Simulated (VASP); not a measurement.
# WN2 (P-6m2): band edges, masses and strain, part 4 of 11

Wanted: where the band edges of WN2 lie, how heavy the carriers are and how strain moves the gap. The start is a computed cell from the Materials Project.

VASP 6.6.1, plane waves and PAW; the level of theory is named at each step.

So far, least gap on mesh and path (eV): step 3 (bands on a dense mesh, LDA) 1.16; step 5 (bands with spin-orbit coupling, LDA, spin-orbit coupling) 0.842.

### Step 7. Dielectric tensor, Born charges and zone-centre modes

This step: LDA; plane waves and PAW (W, N) (VASP 6.6.1).

Perturbation theory gives the screening, the Born charges and the zone-centre modes; it wants a tight threshold.

File INCAR:

```
SYSTEM = WN2
PREC = Accurate
ENCUT = 520
EDIFF = 1E-08
NELM = 100
ISMEAR = 0
SIGMA = 0.02
LREAL = .FALSE.
ALGO = Normal
GGA = CA
NBANDS = 14
LASPH = .TRUE.
LORBIT = 11
LWAVE = .FALSE.
LCHARG = .FALSE.
KPAR = 4
IBRION = 8
LEPSILON = .TRUE.
```

File POSCAR:

```
WN2
1.0
    2.9164120520      0.0000000000      0.0000000000
   -1.4582060260      2.5256869250      0.0000000000
    0.0000000000      0.0000000000      3.9011090000
W N
1 2
Direct
    0.6666666670      0.3333333330      0.5000000000
    0.0000000000      0.0000000000      0.8186871554
    0.0000000000      0.0000000000      0.1813128446
```

File KPOINTS:

```
Automatic mesh
0
Gamma
16 16 10
0 0 0
```

PAW data sets: W and N (LDA family, release 64).

Launch:

```sh
$ mpirun -np 4 vasp_std
```

What it wrote:

```text
[... set-up lines as in an earlier step ...]
 entering main loop
       N       E                     dE             d eps       ncg     rms          rms(c)
DAV:   1     0.495139266534E+02    0.49514E+02   -0.78677E+03  5048   0.107E+03
DAV:   2    -0.339666349008E+02   -0.83481E+02   -0.76071E+02  6642   0.240E+02
DAV:   3    -0.374258691290E+02   -0.34592E+01   -0.34165E+01  6164   0.471E+01
DAV:   4    -0.374504472243E+02   -0.24578E-01   -0.24561E-01  5926   0.420E+00
DAV:   5    -0.374507103907E+02   -0.26317E-03   -0.26312E-03  6024   0.360E-01    0.369E+01
DAV:   6    -0.344169356664E+02    0.30338E+01   -0.88164E+00  5994   0.274E+01    0.120E+01
DAV:   7    -0.340810403991E+02    0.33590E+00   -0.12929E+00  5984   0.121E+01    0.115E+01
DAV:   8    -0.339947762616E+02    0.86264E-01   -0.18125E-01  6264   0.440E+00    0.186E+00
DAV:   9    -0.339890061715E+02    0.57701E-02   -0.23844E-02  5868   0.141E+00    0.692E-01
DAV:  10    -0.339886801648E+02    0.32601E-03   -0.15180E-03  6432   0.302E-01    0.684E-02
DAV:  11    -0.339886796821E+02    0.48266E-06   -0.55532E-05  5952   0.589E-02    0.495E-02
DAV:  12    -0.339886803185E+02   -0.63637E-06   -0.66476E-06  6576   0.215E-02    0.270E-03
DAV:  13    -0.339886802403E+02    0.78203E-07   -0.53502E-07  5802   0.696E-03    0.301E-03
DAV:  14    -0.339886802421E+02   -0.18088E-08   -0.42954E-08  6582   0.172E-03
   1 F= -.33988680E+02 E0= -.33988680E+02  d E =-.298066E-29
 Linear response reoptimize wavefunctions to high precision
DAV:   1    -0.339886802422E+02   -0.14052E-09   -0.14150E-09  4504   0.427E-04
DAV:   2    -0.339886802422E+02   -0.30468E-10   -0.35863E-10  2682   0.189E-04
 Linear response G [H, r] |phi>, progress :
  Direction:   1
       N       E                     dE             d eps       ncg     rms
RMM:   1    -0.752474125589E+02   -0.75247E+02    0.17883E+01 12419   0.824E+01
RMM:   2    -0.722027936425E+02    0.30446E+01   -0.51845E+00  8205   0.198E+01
RMM:   3    -0.722407404035E+02   -0.37947E-01   -0.58366E-02  8313   0.160E+00
RMM:   4    -0.722415322655E+02   -0.79186E-03   -0.12844E-03  8512   0.238E-01
RMM:   5    -0.722415476380E+02   -0.15372E-04   -0.26492E-05  8525   0.330E-02
RMM:   6    -0.722415485344E+02   -0.89640E-06    0.23139E-06  8562   0.549E-03
RMM:   7    -0.722415488170E+02   -0.28262E-06    0.62678E-07  8068   0.891E-04
RMM:   8    -0.722415488642E+02   -0.47201E-07    0.13291E-07  6468   0.188E-04
RMM:   9    -0.722415489177E+02   -0.53560E-07    0.40961E-06  5251   0.779E-05
RMM:  10    -0.722415489207E+02   -0.29717E-08   -0.10833E-06  4490   0.679E-05
RMM:  11    -0.722415489205E+02    0.24403E-09    0.82257E-07  4293   0.680E-05
RMM:  12    -0.722415489205E+02    0.65654E-11   -0.56797E-07  3099   0.674E-05
RMM:  13    -0.722415489203E+02    0.18494E-09    0.53731E-07  2386   0.672E-05
 Linear response G [H, r] |phi>, progress :
  Direction:   2
       N       E                     dE             d eps       ncg     rms
RMM:   1    -0.749759929273E+02   -0.74976E+02   -0.52942E+00 12195   0.815E+01
RMM:   2    -0.713028750037E+02    0.36731E+01   -0.46456E+00  8026   0.191E+01
RMM:   3    -0.713381928687E+02   -0.35318E-01   -0.50875E-02  8291   0.149E+00
RMM:   4    -0.713389850755E+02   -0.79221E-03   -0.71710E-04  8500   0.216E-01
RMM:   5    -0.713390301342E+02   -0.45059E-04    0.27107E-05  8583   0.291E-02
RMM:   6    -0.713390346748E+02   -0.45406E-05    0.12518E-05  8548   0.468E-03
RMM:   7    -0.713390357322E+02   -0.10574E-05    0.30225E-06  7913   0.741E-04
RMM:   8    -0.713390360036E+02   -0.27137E-06   -0.11634E-08  6255   0.161E-04
RMM:   9    -0.713390360017E+02    0.18767E-08    0.47473E-06  5189   0.745E-05
RMM:  10    -0.713390360315E+02   -0.29778E-07   -0.32977E-06  4493   0.688E-05
RMM:  11    -0.713390360362E+02   -0.46826E-08    0.19014E-06  4382   0.694E-05
RMM:  12    -0.713390360353E+02    0.87648E-09   -0.12385E-06  3188   0.683E-05
 Linear response G [H, r] |phi>, progress :
  Direction:   3
       N       E                     dE             d eps       ncg     rms
RMM:   1    -0.857385947656E+02   -0.85739E+02   -0.85923E+01 13466   0.765E+01
RMM:   2    -0.718614828484E+02    0.13877E+02   -0.63099E+00  8042   0.207E+01
RMM:   3    -0.718798154304E+02   -0.18333E-01   -0.83193E-02  8390   0.148E+00
RMM:   4    -0.718795127018E+02    0.30273E-03   -0.52411E-03  8603   0.187E-01
RMM:   5    -0.718792623161E+02    0.25039E-03   -0.15575E-03  8648   0.252E-02
RMM:   6    -0.718791327026E+02    0.12961E-03   -0.21885E-04  8542   0.407E-03
RMM:   7    -0.718791158011E+02    0.16902E-04   -0.49055E-05  7646   0.637E-04
RMM:   8    -0.718791116539E+02    0.41472E-05   -0.10771E-05  5748   0.118E-04
RMM:   9    -0.718791112716E+02    0.38235E-06   -0.22302E-06  4730   0.437E-05
RMM:  10    -0.718791112636E+02    0.79938E-08   -0.32500E-07  4079   0.349E-05
RMM:  11    -0.718791112636E+02    0.21984E-10   -0.30032E-08  3976   0.345E-05
 Linear response to external field (no local field effect), progress :
  Direction:   1
       N       E                     dE             d eps       ncg     rms          rms(c)
RMM:   1    -0.126156811209E+01   -0.12616E+01   -0.80819E+00 10711   0.555E+00
RMM:   2    -0.130203094796E+01   -0.40463E-01   -0.33604E-02  8163   0.103E+00
RMM:   3    -0.130274776995E+01   -0.71682E-03   -0.69845E-04  8362   0.101E-01
RMM:   4    -0.130276041430E+01   -0.12644E-04   -0.33341E-05  8450   0.151E-02
RMM:   5    -0.130275976847E+01    0.64584E-06   -0.36687E-06  7885   0.236E-03
RMM:   6    -0.130275957006E+01    0.19841E-06   -0.65987E-07  6191   0.453E-04
RMM:   7    -0.130275952283E+01    0.47221E-07   -0.13508E-07  5242   0.103E-04
RMM:   8    -0.130275951250E+01    0.10335E-07   -0.55782E-09  4625   0.476E-05
RMM:   9    -0.130275951043E+01    0.20749E-08    0.12527E-07  4616   0.403E-05
RMM:  10    -0.130275951048E+01   -0.52779E-10   -0.43293E-08  3628   0.394E-05
 change of polarisation eV/A/(eV/A) component  1 :     2.606    -0.185    -0.259
 dielectric tensor                  component  1 :    17.408    -1.165    -1.628
 Linear response to external field (no local field effect), progress :
  Direction:   2
       N       E                     dE             d eps       ncg     rms          rms(c)
RMM:   1    -0.944058870240E+00   -0.94406E+00   -0.55756E+00 10685   0.523E+00
RMM:   2    -0.982233713300E+00   -0.38175E-01   -0.21325E-02  8150   0.906E-01
RMM:   3    -0.982721206999E+00   -0.48749E-03   -0.39192E-04  8388   0.882E-02
RMM:   4    -0.982735796608E+00   -0.14590E-04   -0.71057E-06  8438   0.131E-02
RMM:   5    -0.982736454180E+00   -0.65757E-06    0.65832E-07  7828   0.200E-03
[...]
RMM:   2    -0.114214036460E+01   -0.40005E-01   -0.26629E-02 19852   0.959E-01    0.171E+00
RMM:   3    -0.111709565200E+01    0.25045E-01   -0.77198E-03 19932   0.628E-01    0.956E-01
RMM:   4    -0.114070876237E+01   -0.23613E-01   -0.87381E-03 19812   0.673E-01    0.129E-01
RMM:   5    -0.114607375321E+01   -0.53650E-02   -0.17867E-04 20657   0.975E-02    0.341E-02
RMM:   6    -0.114519765546E+01    0.87610E-03   -0.12779E-05 20665   0.247E-02    0.998E-03
RMM:   7    -0.114509806048E+01    0.99595E-04    0.80597E-07 21179   0.519E-03    0.470E-03
RMM:   8    -0.114526297271E+01   -0.16491E-03   -0.78168E-07 20798   0.282E-03    0.711E-04
RMM:   9    -0.114527035148E+01   -0.73788E-05   -0.61582E-08 21871   0.571E-04    0.126E-04
RMM:  10    -0.114526449490E+01    0.58566E-05   -0.43984E-08 18202   0.146E-04    0.286E-05
RMM:  11    -0.114526474827E+01   -0.25337E-06    0.42675E-08 10910   0.411E-05    0.845E-06
 change of polarisation eV/A/(eV/A) component  2 :    -0.044     2.202    -0.255
 dielectric tensor                  component  2 :    -0.277    14.865    -1.606
 Linear response to external field, progress :
  Direction:   3
       N       E                     dE             d eps       ncg     rms          rms(c)
RMM:   1    -0.851543333254E+00   -0.85154E+00   -0.45404E+00 15961   0.525E+00
RMM:   2    -0.886864405215E+00   -0.35321E-01   -0.19065E-02 11865   0.875E-01    0.191E+00
RMM:   3    -0.816905879981E+00    0.69959E-01   -0.18149E-01 11754   0.244E+00    0.958E-01
RMM:   4    -0.810853792802E+00    0.60521E-02   -0.15212E-02 11730   0.837E-01    0.499E-01
RMM:   5    -0.822087927205E+00   -0.11234E-01   -0.70907E-03 12033   0.566E-01    0.659E-02
RMM:   6    -0.822897392009E+00   -0.80946E-03   -0.22986E-04 12317   0.107E-01    0.204E-02
RMM:   7    -0.823389630492E+00   -0.49224E-03   -0.18520E-05 12422   0.204E-02    0.402E-03
RMM:   8    -0.823406649076E+00   -0.17019E-04   -0.19304E-06 12944   0.397E-03    0.915E-04
RMM:   9    -0.823409611666E+00   -0.29626E-05    0.29916E-07 12693   0.940E-04    0.179E-04
RMM:  10    -0.823410923507E+00   -0.13118E-05   -0.21362E-07 12585   0.275E-04    0.104E-04
RMM:  11    -0.823411946051E+00   -0.10225E-05    0.20926E-08 10261   0.100E-04    0.120E-05
RMM:  12    -0.823411828729E+00    0.11732E-06   -0.16205E-08  5143   0.253E-05    0.370E-06
 change of polarisation eV/A/(eV/A) component  3 :    -0.079    -0.339     1.593
 dielectric tensor                  component  3 :    -0.496    -2.134    11.031
 Linear response DOF=           4
 Linear response progress:
  Degree of freedom:   1/  4
       N       E                     dE             d eps       ncg     rms          rms(c)
RMM:   1    -0.109403170573E+00   -0.10940E+00   -0.91318E-02 46491   0.189E+00
RMM:   2    -0.104626220346E+00    0.47770E-02   -0.28490E-03 33258   0.404E-01    0.285E-01
RMM:   3    -0.103870350012E+00    0.75587E-03   -0.24621E-04 34785   0.101E-01    0.171E-01
RMM:   4    -0.103607852048E+00    0.26250E-03   -0.42375E-04 34203   0.130E-01    0.196E-02
RMM:   5    -0.103652950123E+00   -0.45098E-04   -0.88597E-06 36558   0.149E-02    0.302E-03
RMM:   6    -0.103658547171E+00   -0.55970E-05   -0.23405E-07 36385   0.147E-03    0.790E-04
RMM:   7    -0.103659541858E+00   -0.99469E-06   -0.41672E-08 37603   0.745E-04    0.118E-04
RMM:   8    -0.103659320881E+00    0.22098E-06   -0.71141E-08 37551   0.109E-04    0.486E-05
RMM:   9    -0.103659151374E+00    0.16951E-06   -0.74815E-08 38336   0.446E-05    0.739E-06
RMM:  10    -0.103659144354E+00    0.70197E-08   -0.25563E-08 37141   0.825E-06    0.373E-06
 first order change of Fermi-energy   0.40970E-04
 force on displaced ion       1 direction 1 : -27.572  -0.000   0.000
 Born effective charge ion    1 direction 1 :   0.340   0.001   0.000
 Linear response progress:
  Degree of freedom:   2/  4
       N       E                     dE             d eps       ncg     rms          rms(c)
RMM:   1    -0.131123814506E+00   -0.13112E+00   -0.16025E-02 18146   0.220E+00
RMM:   2    -0.125053095174E+00    0.60707E-02   -0.41913E-03 11306   0.520E-01    0.224E-01
RMM:   3    -0.123617997080E+00    0.14351E-02   -0.15903E-03 11428   0.262E-01    0.107E-01
RMM:   4    -0.123310932996E+00    0.30706E-03   -0.31309E-04 11891   0.979E-02    0.582E-02
RMM:   5    -0.123309548945E+00    0.13841E-05   -0.20836E-04 11879   0.878E-02    0.146E-02
RMM:   6    -0.123408714887E+00   -0.99166E-04   -0.43091E-06 12470   0.138E-02    0.107E-03
RMM:   7    -0.123410443620E+00   -0.17287E-05    0.28948E-07 12497   0.174E-03    0.586E-04
RMM:   8    -0.123410238518E+00    0.20510E-06    0.45140E-07 12921   0.454E-04    0.710E-05
RMM:   9    -0.123410416843E+00   -0.17832E-06    0.61522E-08 12682   0.981E-05    0.297E-05
RMM:  10    -0.123410474069E+00   -0.57226E-07    0.28747E-08 12811   0.488E-05    0.125E-05
RMM:  11    -0.123410422370E+00    0.51699E-07    0.23058E-08 12829   0.193E-05    0.295E-06
RMM:  12    -0.123410423144E+00   -0.77365E-09    0.86666E-09 12301   0.429E-06    0.768E-07
 first order change of Fermi-energy  -0.81602E-04
 force on displaced ion       1 direction 3 :   0.000  -0.000 -48.243
 Born effective charge ion    1 direction 3 :   0.000  -0.000  -0.500
 Linear response progress:
  Degree of freedom:   3/  4
       N       E                     dE             d eps       ncg     rms          rms(c)
RMM:   1    -0.230818632146E+00   -0.23082E+00    0.84127E-02 79307   0.325E+00
RMM:   2    -0.224347463223E+00    0.64712E-02   -0.55988E-03 56325   0.594E-01    0.235E-01
RMM:   3    -0.225257607733E+00   -0.91014E-03   -0.32416E-04 54186   0.125E-01    0.134E-01
RMM:   4    -0.226557932516E+00   -0.13003E-02   -0.23205E-04 51130   0.107E-01    0.245E-02
RMM:   5    -0.226539969653E+00    0.17963E-04   -0.84209E-06 59666   0.226E-02    0.221E-03
RMM:   6    -0.226536640531E+00    0.33291E-05   -0.28852E-07 62693   0.225E-03    0.854E-04
RMM:   7    -0.226534483981E+00    0.21565E-05   -0.20450E-07 61447   0.588E-04    0.157E-04
RMM:   8    -0.226534351023E+00    0.13296E-06    0.15556E-08 62373   0.117E-04    0.412E-05
RMM:   9    -0.226534113773E+00    0.23725E-06    0.26927E-08 62552   0.388E-05    0.783E-06
RMM:  10    -0.226534093049E+00    0.20723E-07    0.69108E-09 63538   0.853E-06    0.370E-06
RMM:  11    -0.226534092817E+00    0.23202E-09    0.13653E-09 55971   0.342E-06    0.795E-07
 first order change of Fermi-energy  -0.49119E-05
 force on displaced ion       2 direction 1 : -17.441   0.000   0.000
 Born effective charge ion    2 direction 1 :  -0.170  -0.000   0.000
 Linear response progress:
  Degree of freedom:   4/  4
       N       E                     dE             d eps       ncg     rms          rms(c)
RMM:   1    -0.232160384616E+00   -0.23216E+00    0.27849E-01 16885   0.350E+00
RMM:   2    -0.229295553732E+00    0.28648E-02   -0.66729E-03 11723   0.676E-01    0.507E-01
RMM:   3    -0.229774417009E+00   -0.47886E-03   -0.16458E-03 12071   0.250E-01    0.352E-01
RMM:   4    -0.230214342558E+00   -0.43993E-03   -0.21319E-04 11966   0.916E-02    0.152E-01
RMM:   5    -0.230843868689E+00   -0.62953E-03   -0.11131E-04 11637   0.730E-02    0.144E-02
RMM:   6    -0.230761568241E+00    0.82300E-04   -0.38171E-06 12332   0.138E-02    0.524E-03
RMM:   7    -0.230745037284E+00    0.16531E-04   -0.24011E-07 12416   0.305E-03    0.186E-03
RMM:   8    -0.230740575425E+00    0.44619E-05   -0.83514E-08 12430   0.171E-03    0.560E-04
RMM:   9    -0.230740512703E+00    0.62723E-07    0.50251E-08 12632   0.488E-04    0.150E-04
RMM:  10    -0.230740239011E+00    0.27369E-06   -0.95073E-10 12903   0.990E-05    0.117E-05
RMM:  11    -0.230740217829E+00    0.21182E-07   -0.24831E-09 13072   0.179E-05    0.485E-06
RMM:  12    -0.230740247911E+00   -0.30082E-07   -0.29830E-10 12522   0.598E-06    0.220E-06
RMM:  13    -0.230740246362E+00    0.15484E-08    0.12317E-10  8040   0.118E-06    0.430E-07
 first order change of Fermi-energy  -0.29968E+01
 force on displaced ion       2 direction 3 :   0.000   0.000 -41.156
 Born effective charge ion    2 direction 3 :   0.000   0.000   0.250
 Born effective charges drift removed
 Linear response finished
```

It took 8.6 min on 4 MPI ranks of Intel Xeon Platinum 8488C (Sapphire Rapids), shared host; peak memory 5.5 GiB; 34 min of CPU time.

(Part 4 of 11 ends here.)

[Lines on the potential files, build, host, timing and source positions are cut from VASP's logs without a mark.]

[Logs are printed without paths, hosts, clocks, repeated set-up lines and the standing remarks that a program may print on its own settings, such as how far it seeks lower states.]

[Hosts, paths, dates, database ids (printed as entryN), source tags and the programs' standing remarks are cut or masked in the printed files.]

[In band tables of VASP the shares of atoms and orbitals are scaled to a sum of 1 inside the atoms' spheres.]

[Gaps and slopes under strain along one axis are those of the sampled path and mesh points; where strain splits equal valleys, another of them can be the edge.]
